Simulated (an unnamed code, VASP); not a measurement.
## Cross-check of AlCr2 between VASP and the unnamed code

Wanted: the spread between two codes on one cell, functional and k mesh. The cell is taken from a series of VASP runs on this material, whose earlier steps may have relaxed, scaled or displaced it; both programs get it as it stands.

Program: the unnamed code. Level of theory: plane waves, with VASP 6.6.1 beside it; relaxation of cell and atoms at PBEsol. Results are calculated unless marked as measured.

## Step 1: Set-up

It takes space group I4/mmm (No. 139, tetragonal). The conventional cell has a = 2.931 Å, b = 2.931 Å, c = 8.626 Å, α = 90.00°, β = 90.00°, γ = 90.00°. Nearest to Cr lie 4 Cr at 2.36 Å and 5 Al at 2.61 to 2.72 Å. Al has 10 Cr at 2.61 to 2.72 Å nearest. Farther neighbours are not listed.

Structure file:

```cif
data_structure
_symmetry_space_group_name_H-M 'I4/mmm'
_symmetry_Int_Tables_number 139
_cell_length_a 2.9308
_cell_length_b 2.9308
_cell_length_c 8.6257
_cell_angle_alpha 90.000
_cell_angle_beta 90.000
_cell_angle_gamma 90.000
_cell_volume 74.09
loop_
_atom_site_label
_atom_site_type_symbol
_atom_site_symmetry_multiplicity
_atom_site_Wyckoff_symbol
_atom_site_fract_x
_atom_site_fract_y
_atom_site_fract_z
_atom_site_occupancy
Cr1 Cr 4 e 0.50000 0.50000 0.18451 1
Al1 Al 2 a 0.00000 0.00000 0.00000 1
```

## Step 2: VASP: relaxation of cell and atoms, PBEsol

The relaxed volume is the usual yardstick between codes: its relative difference is about their pressure difference at one cell divided by the bulk modulus.

Lines of VASP's logs that name or quote its potential files are left out.

Contents of INCAR:

```
SYSTEM = AlCr2
PREC = Accurate
ENCUT = 450
EDIFF = 1E-06
NELM = 100
ISMEAR = 1
SIGMA = 0.1
LREAL = .FALSE.
ALGO = Normal
GGA = PS
NBANDS = 21
ISPIN = 2
MAGMOM = 3 -3 0
LMAXMIX = 4
LORBIT = 11
LWAVE = .FALSE.
LCHARG = .FALSE.
KPAR = 2
IBRION = 2
NSW = 50
ISIF = 3
EDIFFG = -0.01
```

Contents of POSCAR:

```
AlCr2
1.0
   -1.4653896680      1.4653896680      4.3128422586
    1.4653896680     -1.4653896680      4.3128422586
    1.4653896680      1.4653896680     -4.3128422586
Cr Al
2 1
Direct
    0.6845072700      0.6845072700      0.0000000000
    0.3154927300      0.3154927300      0.0000000000
    0.0000000000      0.0000000000      0.0000000000
```

Contents of KPOINTS:

```
Automatic mesh
0
Gamma
14 14 14
0 0 0
```

The projector-augmented-wave data sets are Cr_pv and Al (PBE family, release 64).

Run with:

```bash
> mpirun -np 2 vasp_std
```

Numbers of over 12 decimals in the logs are rounded to 6 here.

Log:

```text
[banner, memory and clock lines left out]
running    2 mpi-ranks, on    1 nodes
 distrk:  each k-point on    1 cores,    2 groups
 distr:  one band on    1 cores,    1 groups

 POSCAR found type information on POSCAR CrAl
 POSCAR found :  2 types and       3 ions
|                                                                             |
|               ----> ADVICE to this user running VASP <----                  |
|                                                                             |
|     You enforced a specific xc type in the INCAR file but a different       |
|     [... a line on the potential file left out ...]
|     I HOPE YOU KNOW WHAT YOU ARE DOING!                                     |
|                                                                             |

 LDA part: xc-table for (Slater+PW92), standard interpolation
 POSCAR, INCAR and KPOINTS ok, starting setup
 FFT: planning ... GRIDC
 FFT: planning ... GRID_SOFT
 FFT: planning ... GRID
 WAVECAR not read
 entering main loop
       N       E                     dE             d eps       ncg     rms          rms(c)
DAV:   1     0.248978990484E+03    0.24898E+03   -0.13824E+04 20904   0.126E+03
DAV:   2    -0.182898351121E+02   -0.26727E+03   -0.25932E+03 20726   0.401E+02
DAV:   3    -0.270439086893E+02   -0.87541E+01   -0.85959E+01 23352   0.866E+01
DAV:   4    -0.271867323377E+02   -0.14282E+00   -0.14272E+00 23728   0.104E+01
DAV:   5    -0.271918029386E+02   -0.50706E-02   -0.50699E-02 26968   0.190E+00    0.234E+01
DAV:   6    -0.252133718144E+02    0.19784E+01   -0.23611E+01 21828   0.503E+01    0.907E+00
DAV:   7    -0.249410844898E+02    0.27229E+00   -0.26839E+00 22161   0.171E+01    0.338E+00
DAV:   8    -0.249090345683E+02    0.32050E-01   -0.26557E-01 22959   0.420E+00    0.155E+00
DAV:   9    -0.249108244530E+02   -0.17899E-02   -0.94253E-02 25576   0.232E+00    0.829E-01
DAV:  10    -0.249160011087E+02   -0.51767E-02   -0.45352E-02 25822   0.150E+00    0.475E-01
DAV:  11    -0.249210426105E+02   -0.50415E-02   -0.46838E-02 28031   0.145E+00    0.294E-01
DAV:  12    -0.249230337824E+02   -0.19912E-02   -0.14467E-02 27225   0.855E-01    0.200E-01
DAV:  13    -0.249245510835E+02   -0.15173E-02   -0.20668E-02 27865   0.101E+00    0.151E-01
DAV:  14    -0.249252834586E+02   -0.73238E-03   -0.13965E-02 27287   0.900E-01    0.733E-02
DAV:  15    -0.249255317210E+02   -0.24826E-03   -0.41301E-03 31656   0.472E-01    0.441E-02
DAV:  16    -0.249256131942E+02   -0.81473E-04   -0.19016E-03 31050   0.305E-01    0.172E-02
DAV:  17    -0.249256326493E+02   -0.19455E-04   -0.52012E-04 29241   0.159E-01    0.577E-03
DAV:  18    -0.249256355946E+02   -0.29454E-05   -0.25711E-05 23221   0.496E-02    0.457E-03
DAV:  19    -0.249256356971E+02   -0.10249E-06   -0.41086E-07 15614   0.685E-03
   1 F= -.24925636E+02 E0= -.24925532E+02  d E =-.249256E+02  mag=     0.0000
[...]
2 F= -.24918524E+02 E0= -.24918472E+02  d E =0.711173E-02  mag=     0.0000
[...]
3 F= -.24931714E+02 E0= -.24931650E+02  d E =-.607815E-02  mag=     0.0000
[...]
4 F= -.24931714E+02 E0= -.24931651E+02  d E =-.607810E-02  mag=    -0.0000
 curvature:  -0.19 expect dE=-0.128E-04 dE for cont linesearch -0.153E-05
 ZBRENT: accuracy reached
 trial: gam= 0.01864 g(F)=  0.948E-05 g(S)=  0.567E-04 ort =-0.481E-03 (trialstep = 0.883E+00)
 search vector abs. value=  0.584E-04
 bond charge predicted
       N       E                     dE             d eps       ncg     rms          rms(c)
DAV:   1    -0.249318929626E+02   -0.17845E-03   -0.62967E-03 20994   0.101E+00    0.943E-02
DAV:   2    -0.249317822933E+02    0.11067E-03   -0.68968E-04 22306   0.324E-01    0.481E-02
DAV:   3    -0.249317532934E+02    0.29000E-04   -0.84424E-05 23770   0.945E-02    0.200E-02
DAV:   4    -0.249317470454E+02    0.62480E-05   -0.20438E-05 30458   0.371E-02    0.759E-03
DAV:   5    -0.249317466673E+02    0.37809E-06   -0.10485E-06 14711   0.124E-02
   5 F= -.24931747E+02 E0= -.24931677E+02  d E =-.328750E-04  mag=    -0.0000
 trial-energy change:   -0.000033  1 .order   -0.000036   -0.000051   -0.000021
 step:   1.5332(harm=  1.5332)  dis= 0.00046  next Energy=   -24.931758 (dE=-0.439E-04)
 reached required accuracy - stopping structural energy minimisation
```

OUTCAR, selected parts (step 2):

```text
ion  position               nearest neighbor table
   1  0.685  0.685  0.000-   2 2.36   2 2.36   2 2.36   2 2.36   3 2.61   3 2.61   3 2.61   3 2.61
                             3 2.72
   2  0.315  0.315  0.000-   1 2.36   1 2.36   1 2.36   1 2.36   3 2.61   3 2.61   3 2.61   3 2.61
                             3 2.72
   3  0.000  0.000  0.000-   1 2.61   1 2.61   1 2.61   2 2.61   1 2.61   2 2.61   2 2.61   2 2.61
                             1 2.72   2 2.72

  LATTYP: Found a body centered tetragonal cell.
 ALAT       =     2.9307793360
 C/A-ratio  =     2.9431368003

 Subroutine GETGRP returns: Found 16 space group operations
 (whereof 16 operations were pure point group operations)

The static configuration has the point symmetry D_4h.

 Found    244 irreducible k-points:

   k-points           NKPTS =    244   k-points in BZ     NKDIM =    244   number of bands    NBANDS=     21

   dimension x,y,z NGX =    36 NGY =   36 NGZ =   36
   dimension x,y,z NGXF=    72 NGYF=   72 NGZF=   72

   ENCUT  =  450.0 eV  33.07 Ry    5.75 a.u.   8.28  8.28  8.28*2*pi/ulx,y,z

   NELECT =      27.0000    total number of electrons

 k-points in reciprocal lattice and weights: Automatic mesh
   0.00000000  0.00000000  0.00000000       0.000
   0.07142857  0.00000000 -0.00000000       0.003
   0.14285714 -0.00000000  0.00000000       0.003
   0.21428571  0.00000000 -0.00000000       0.003
   0.28571429  0.00000000 -0.00000000       0.003
   0.35714286 -0.00000000  0.00000000       0.003
   0.42857143  0.00000000 -0.00000000       0.003
   0.50000000  0.00000000 -0.00000000       0.001
   0.07142857  0.07142857 -0.00000000       0.003
[...]
-0.42857143 -0.42857143  0.42857143       0.001
   0.50000000  0.50000000  0.50000000       0.000

 average (electrostatic) potential at core
       1 -65.8674       2 -65.8674       3 -68.8646

 E-fermi :  10.2334

 spin component 1
 k-point     1 :       0.0000    0.0000    0.0000
  band No.  band energies     occupation
    ...
      9       6.7878      1.00000
     10       7.9506      1.00000
     11       9.5223      1.00000
     12      10.2141      0.65961
     13      10.2141      0.65961
     14      10.4034     -0.01854
     15      10.4034     -0.01854
     16      10.5204     -0.00019
     17      12.5717      0.00000
     18      12.7467      0.00000
    ...

 k-point     2 :       0.0714    0.0000   -0.0000
  band No.  band energies     occupation
    ...
      9       6.8359      1.00000
     10       7.9534      1.00000
     11       9.3582      1.00000
     12       9.9400      1.00013
     13      10.1547      0.98652
     14      10.2450      0.40263
     15      10.6051     -0.00000
     16      10.9431     -0.00000
     17      12.5588      0.00000
     18      12.7099      0.00000
    ...

 k-point     3 :       0.1429   -0.0000    0.0000
  band No.  band energies     occupation
    ...
      9       6.9853      1.00000
     10       7.9257      1.00000
     11       9.0698      1.00000
     12       9.4732      1.00000
     13       9.9931      1.00177
     14      10.3227     -0.01024
     15      10.9880     -0.00000
     16      11.3160     -0.00000
     17      12.5015      0.00000
     18      12.6238      0.00000
    ...

 k-point     4 :       0.2143    0.0000   -0.0000
  band No.  band energies     occupation
    ...
      9       7.1780      1.00000
     10       7.8111      1.00000
     11       8.8122      1.00000
     12       9.1383      1.00000
     13       9.7445      1.00000
     14      10.4476     -0.00491
     15      11.3825     -0.00000
     16      11.5639     -0.00000
     17      12.3719      0.00000
     18      12.5369      0.00000
    ...

 k-point     5 :       0.2857    0.0000   -0.0000
  band No.  band energies     occupation
    ...
      9       7.1006      1.00000
     10       7.8017      1.00000
     11       8.6307      1.00000
     12       8.9619      1.00000
     13       9.4439      1.00000
     14      10.6108     -0.00000
     15      11.7138     -0.00000
     16      11.7234     -0.00000
     17      12.1751     -0.00000
     18      12.4818      0.00000
    ...

 k-point     6 :       0.3571   -0.0000    0.0000
  band No.  band energies     occupation
    ...
      9       6.7864      1.00000
     10       7.8542      1.00000
     11       8.5427      1.00000
     12       8.9498      1.00000
     13       9.1376      1.00000
     14      10.7952     -0.00000
     15      11.7829     -0.00000
     16      11.9676     -0.00000
     17      11.9746     -0.00000
     18      12.4631      0.00000
    ...

  Total        0.0149404      0.0149404     -0.0099426      0.0000000      0.0000000     -0.0000000
  in kB        0.6556451      0.6556451     -0.4363220      0.0000000      0.0000000     -0.0000000
  external PRESSURE =       0.2916561 kB  Pullay stress =       0.0000000 kB

  energy-cutoff  :      450.00
  volume of cell :       36.51
      direct lattice vectors                 reciprocal lattice vectors
    -1.459432760  1.459432760  4.285237958     0.000000000  0.342598860  0.116679635
     1.459432760 -1.459432760  4.285237958     0.342598860  0.000000000  0.116679635
     1.459432760  1.459432760 -4.285237958     0.342598860  0.342598860  0.000000000

 POSITION                                       TOTAL-FORCE (eV/Angst)
 -----------------------------------------------------------------------------------
      0.00000      0.00000      5.87011        -0.000000     -0.000000     -0.009125
      0.00000      0.00000      2.70037        -0.000000     -0.000000      0.009125
      0.00000      0.00000      0.00000         0.000000      0.000000      0.000000
 -----------------------------------------------------------------------------------
    total drift:                                0.000000      0.000000     -0.000000

  FREE ENERGIE OF THE ION-ELECTRON SYSTEM (eV)
  ---------------------------------------------------
  free  energy   TOTEN  =       -24.9317466673 eV

  energy  without entropy=      -24.9315366404  energy(sigma->0) =      -24.93167666

 reached required accuracy - stopping structural energy minimisation

 total charge
# of ion       s       p       d       tot
------------------------------------------
    1        0.402   6.378   4.347  11.127
    2        0.402   6.378   4.347  11.127
    3        0.408   0.441   0.000   0.848
--------------------------------------------------
tot          1.212  13.197   8.693  23.103

 magnetization (x)
# of ion       s       p       d       tot
------------------------------------------
    1       -0.000   0.000   0.000   0.000
    2        0.000  -0.000  -0.000  -0.000
    3        0.000   0.000   0.000   0.000
--------------------------------------------------
tot          0.000   0.000   0.000   0.000

[... 1 further part left out ...]
```

CONTCAR:

```
AlCr2
   1.00000000000000
    -1.4594327602480275    1.4594327602480275    4.2852379576677491
     1.4594327602480275   -1.4594327602480275    4.2852379576677491
     1.4594327602480275    1.4594327602480275   -4.2852379576677491
  Cr              Al
     2     1
Direct
     0.6849217872154808    0.6849217872154808    0.0000000000000000
     0.3150782127845193    0.3150782127845193    0.0000000000000000
     0.0000000000000000    0.0000000000000000    0.0000000000000000
```

The moments of VASP's start collapse, so its state is non-magnetic. The run keeps the 16 symmetry operations of its start, so it cannot find a distortion of lower symmetry.

(Continued in part 2 of 2.)

[Lines on the potential files, build, host, timing and source positions are cut from VASP's logs without a mark.]

[Logs are printed without paths, hosts, clocks, repeated set-up lines and the standing remarks that a program may print on its own settings, such as how far it seeks lower states.]

[Hosts, paths, dates, database ids (printed as entryN), source tags and the programs' standing remarks are cut or masked in the printed files.]
